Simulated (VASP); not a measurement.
# NbRh (P4/mmm) in VASP: relaxation of shape and atoms at fixed volume with r2SCAN

Aim: the relaxation of shape and atoms at fixed volume of NbRh with r2SCAN.

All numbers are computed with VASP 6.6.1; they aren't measurements. Logs are shortened: lines on timing, memory, paths and dates and some standing lists are left out, and cuts for length are marked.

## (1) The cell of the first run

It takes space group P4/mmm (No. 123, tetragonal). The conventional cell has a = 2.755 Å, b = 2.755 Å, c = 3.749 Å, α = 90.00°, β = 90.00°, γ = 90.00°. Nb (site symmetry 4/mmm) has 8 Rh at 2.70 Å and 4 Nb at 2.75 Å within 3.6 Å. Rh (site symmetry 4/mmm) has 8 Nb at 2.70 Å and 4 Rh at 2.75 Å within 3.6 Å.

## (2) Relaxation of shape and atoms at fixed volume, r2SCAN (14.22 Å³/atom)

POSCAR reads:

```
NbRh
1.0
    2.7546864201      0.0000000000      0.0000000000
    0.0000000000      2.7546864201      0.0000000000
    0.0000000000      0.0000000000      3.7485865736
Nb Rh
1 1
Direct
    0.0000000000      0.0000000000      0.0000000000
    0.5000000000      0.5000000000      0.5000000000
```

INCAR.step1 reads:

```
SYSTEM = NbRh
PREC = Accurate
ENCUT = 600
ISMEAR = 0
SIGMA = 0.1
LREAL = .False.
LASPH = .True.
NELM = 100
GGA = PE
ALGO = Normal
EDIFF = 1E-4
LWAVE = .True.
LCHARG = .False.
```

INCAR.step2 reads:

```
SYSTEM = NbRh
PREC = Accurate
ENCUT = 600
EDIFF = 1E-6
ISMEAR = 0
SIGMA = 0.1
LREAL = .False.
LASPH = .True.
NELM = 100
ALGO = Normal
ISIF = 4
LWAVE = .False.
LCHARG = .False.
METAGGA = R2SCAN
LMIXTAU = .True.
IBRION = 2
NSW = 50
EDIFFG = -0.01
ISTART = 1
```

KPOINTS reads:

```
regular mesh
0
Gamma
  14 14 12
  0 0 0
```

Potentials or basis: VASP PAW PBE potentials, release 64 (Nb_sv, Rh_pv).

The run is started by

```console
$ cat potpaw_PBE.64/Nb_sv/POTCAR potpaw_PBE.64/Rh_pv/POTCAR > POTCAR
$ cp INCAR.step1 INCAR
$ mpirun -np 1 vasp_std > vasp.out
$ cp INCAR.step2 INCAR
$ mpirun -np 1 vasp_std > vasp.out
```

OUTCAR:

```text
SYSTEM = NbRh
   PREC = Accurate
   ENCUT = 600
   EDIFF = 1E-6
   ISMEAR = 0
   LREAL = .False.
   LASPH = .True.
   NELM = 100
   ISIF = 4
   METAGGA = R2SCAN
   IBRION = 2
   NSW = 50
   EDIFFG = -0.01
   ISTART = 1

 ion  position               nearest neighbor table
   1  0.000  0.000  0.000-   2 2.70   2 2.70   2 2.70   2 2.70   2 2.70   2 2.70   2 2.70   2 2.70

   2  0.500  0.500  0.500-   1 2.70   1 2.70   1 2.70   1 2.70   1 2.70   1 2.70   1 2.70   1 2.70

  LATTYP: Found a simple tetragonal cell.
 ALAT       =     2.7546864201
 C/A-ratio  =     1.3608033736

  Lattice vectors:

 A1 = (   2.7546864201,   0.0000000000,   0.0000000000)
 A2 = (   0.0000000000,   2.7546864201,   0.0000000000)
 A3 = (   0.0000000000,   0.0000000000,   3.7485865736)

Analysis of symmetry for initial positions (statically):
=====================================================================
 Subroutine PRICEL returns:
 Original cell was already a primitive cell.

 Routine SETGRP: Setting up the symmetry group for a
 simple tetragonal supercell.

 Subroutine GETGRP returns: Found 16 space group operations
 (whereof 16 operations were pure point group operations)
 out of a pool of 16 trial point group operations.

The static configuration has the point symmetry D_4h.

Analysis of symmetry for dynamics (positions and initial velocities):
=====================================================================
 Subroutine PRICEL returns:
 Original cell was already a primitive cell.

 Routine SETGRP: Setting up the symmetry group for a
 simple tetragonal supercell.

 Subroutine GETGRP returns: Found 16 space group operations
 (whereof 16 operations were pure point group operations)
 out of a pool of 16 trial point group operations.

The dynamic configuration has the point symmetry D_4h.

 Subroutine INISYM returns: Found 16 space group operations
[... 150 lines left out ...]

  FORCE on cell =-STRESS in cart. coord.  units (eV):
  Direction    XX          YY          ZZ          XY          YZ          ZX
  --------------------------------------------------------------------------------------
  -------------------------------------------------------------------------------------
  Total        4.8520851      4.8520851      4.9737035      0.0000000      0.0000000      0.0000000
  in kB      273.2921179    273.2921179    280.1422362      0.0000000      0.0000000      0.0000000
  external PRESSURE =     275.5754906 kB  Pullay stress =       0.0000000 kB

 VOLUME and BASIS-vectors are now :
 -----------------------------------------------------------------------------
  energy-cutoff  :      600.00
  volume of cell :       28.45
      direct lattice vectors                 reciprocal lattice vectors
     2.754686420  0.000000000  0.000000000     0.363017726  0.000000000  0.000000000
     0.000000000  2.754686420  0.000000000     0.000000000  0.363017726  0.000000000
     0.000000000  0.000000000  3.748586574     0.000000000  0.000000000  0.266767215

 POSITION                                       TOTAL-FORCE (eV/Angst)
 -----------------------------------------------------------------------------------
      0.00000      0.00000      0.00000         0.000000      0.000000      0.000000
      1.37734      1.37734      1.87429         0.000000      0.000000      0.000000
 -----------------------------------------------------------------------------------
    total drift:                                0.000000      0.000000     -0.000000

  FREE ENERGIE OF THE ION-ELECTRON SYSTEM (eV)
  ---------------------------------------------------
  free  energy   TOTEN  =       -49.6651254723 eV

  energy  without entropy=      -49.6580159199  energy(sigma->0) =      -49.66157070

--------------------------------------- Ionic step        2  -------------------------------------------

 number of electron      28.0000003 magnetization

 Free energy of the ion-electron system (eV)
  ---------------------------------------------------
  ext. energy  EPLUGINS =         0.00000000
  ---------------------------------------------------
  free energy    TOTEN  =       -49.66524821 eV

  energy without entropy =      -49.65805718  energy(sigma->0) =      -49.66165270

 E-fermi :  13.3678     XC(G=0): -15.0590

 val. band max:       13.3512365260   @ k =   0.2143   0.2143   0.2500
 cond. band min:      13.3746753722   @ k =   0.0714   0.0714   0.2500
 fundamental gap:      0.0234388462
 Fermi energy:        13.3677870490

 k-point     1 :       0.0000    0.0000    0.0000
  band No.  band energies     occupation
      1     -43.2557      2.00000
      2     -34.7715      2.00000
      3     -34.4607      2.00000
      4     -34.4607      2.00000
      5     -18.6266      2.00000
      6     -17.9046      2.00000
[... 481 lines left out ...]
      5     -18.9924      2.00000
      6     -18.4775      2.00000
[... 10 lines left out ...]
     17      16.6228      0.00000
     18      17.3772      0.00000

 [... further k-points ...]

------------------------ aborting loop because EDIFF is reached ----------------------------------------

  FORCE on cell =-STRESS in cart. coord.  units (eV):
  Direction    XX          YY          ZZ          XY          YZ          ZX
  --------------------------------------------------------------------------------------
  -------------------------------------------------------------------------------------
  Total        4.8893551      4.8893551      4.8934789      0.0000000     -0.0000000     -0.0000000
  in kB      275.3913408    275.3913408    275.6236144      0.0000000     -0.0000000     -0.0000000
  external PRESSURE =     275.4687653 kB  Pullay stress =       0.0000000 kB

 VOLUME and BASIS-vectors are now :
 -----------------------------------------------------------------------------
  energy-cutoff  :      600.00
  volume of cell :       28.45
      direct lattice vectors                 reciprocal lattice vectors
     2.751995336  0.000000000  0.000000000     0.363372709 -0.000000000  0.000000000
     0.000000000  2.751995336  0.000000000     0.000000000  0.363372709 -0.000000000
    -0.000000000  0.000000000  3.755921393     0.000000000 -0.000000000  0.266246254

 POSITION                                       TOTAL-FORCE (eV/Angst)
 -----------------------------------------------------------------------------------
      0.00000      0.00000      0.00000        -0.000000      0.000000      0.000000
      1.37600      1.37600      1.87796         0.000000     -0.000000      0.000000
 -----------------------------------------------------------------------------------
    total drift:                                0.000000      0.000000     -0.000000

  FREE ENERGIE OF THE ION-ELECTRON SYSTEM (eV)
  ---------------------------------------------------
  free  energy   TOTEN  =       -49.6652482134 eV

  energy  without entropy=      -49.6580571789  energy(sigma->0) =      -49.66165270

 reached required accuracy - stopping structural energy minimisation
```

OSZICAR.step1:

```text
N       E                     dE             d eps       ncg     rms          rms(c)
DAV:   1     0.352312534251E+03    0.35231E+03   -0.18881E+04  9080   0.194E+03
DAV:   2    -0.462163966711E+01   -0.35693E+03   -0.35151E+03 10338   0.628E+02
DAV:   3    -0.182056816159E+02   -0.13584E+02   -0.12999E+02 13638   0.112E+02
DAV:   4    -0.188837819473E+02   -0.67810E+00   -0.66680E+00 12842   0.201E+01
DAV:   5    -0.189071189126E+02   -0.23337E-01   -0.23301E-01 13652   0.337E+00    0.129E+01
DAV:   6    -0.181423896827E+02    0.76473E+00   -0.22645E+00 10332   0.156E+01    0.430E+00
DAV:   7    -0.181341436704E+02    0.82460E-02   -0.15909E+00 14638   0.978E+00    0.318E+00
DAV:   8    -0.180367541049E+02    0.97390E-01   -0.49911E-01 10850   0.545E+00    0.117E+00
DAV:   9    -0.180413666743E+02   -0.46126E-02   -0.41543E-02 11698   0.210E+00    0.183E-01
DAV:  10    -0.180406243280E+02    0.74235E-03   -0.30923E-03 12172   0.620E-01    0.529E-02
DAV:  11    -0.180406608000E+02   -0.36472E-04   -0.17804E-04  7656   0.136E-01
   1 F= -.18040661E+02 E0= -.18036901E+02  d E =-.751917E-02
```

Wall time 15 min (1 thread of Oxide Virtual Turin-like, shared host); peak memory 0.26 GiB.

Results:

- Free energy: -49.6652 eV
- Energy gained by relaxing: 0.1 meV/atom
- Ionic steps: 2
- Pressure after relaxing: 27.5 GPa
- Band gap on the k mesh: zero (bands 14 and 15 overlap by 5.63 eV)

The path:
| step | energy change (eV) | largest force (eV/Å) | pressure (GPa) | volume (Å³) |
| --- | --- | --- | --- | --- |
| 1 | 0.0000 | 0.0000 | 27.56 | 28.45 |
| 2 | -0.0001 | 0.0000 | 27.55 | 28.45 |

Final structure:
```
CELL_PARAMETERS angstrom
2.75200 0.00000 0.00000
0.00000 2.75200 0.00000
0.00000 0.00000 3.75592
ATOMIC_POSITIONS crystal
Nb 0.00000 0.00000 0.00000
Rh 0.50000 0.50000 0.50000
```

Levels at points of the mesh, in eV from the Fermi level:
```tsv
k point	band 10	band 11	band 12	band 13	band 14	band 15	band 16	band 17	band 18
(0.00, 0.00, 0.00)	-5.84	-2.60	-2.60	-1.28	-0.73	1.32	4.81	4.81	4.87
(0.50, 0.00, 0.00)	-3.47	-3.18	-2.13	-1.99	-1.72	-1.52	1.52	3.27	3.27
(0.50, 0.50, 0.00)	-5.79	-5.79	0.84	1.70	4.00	4.00	4.18	4.18	4.57
(0.00, 0.00, 0.50)	-4.76	-3.03	-1.75	-1.75	-1.74	-0.57	1.40	2.29	2.29
(0.50, 0.00, 0.50)	-2.92	-2.90	-2.68	-0.63	1.21	1.37	1.94	3.67	4.77
(0.50, 0.50, 0.50)	-3.69	-3.69	-2.22	-2.22	-1.57	0.85	3.16	7.02	10.01
```

Caveat: the PAW data sets were made with another functional, which shifts forces and pressure a little.

The gap in the log of VASP goes by the Fermi energy; the results here count the filled bands.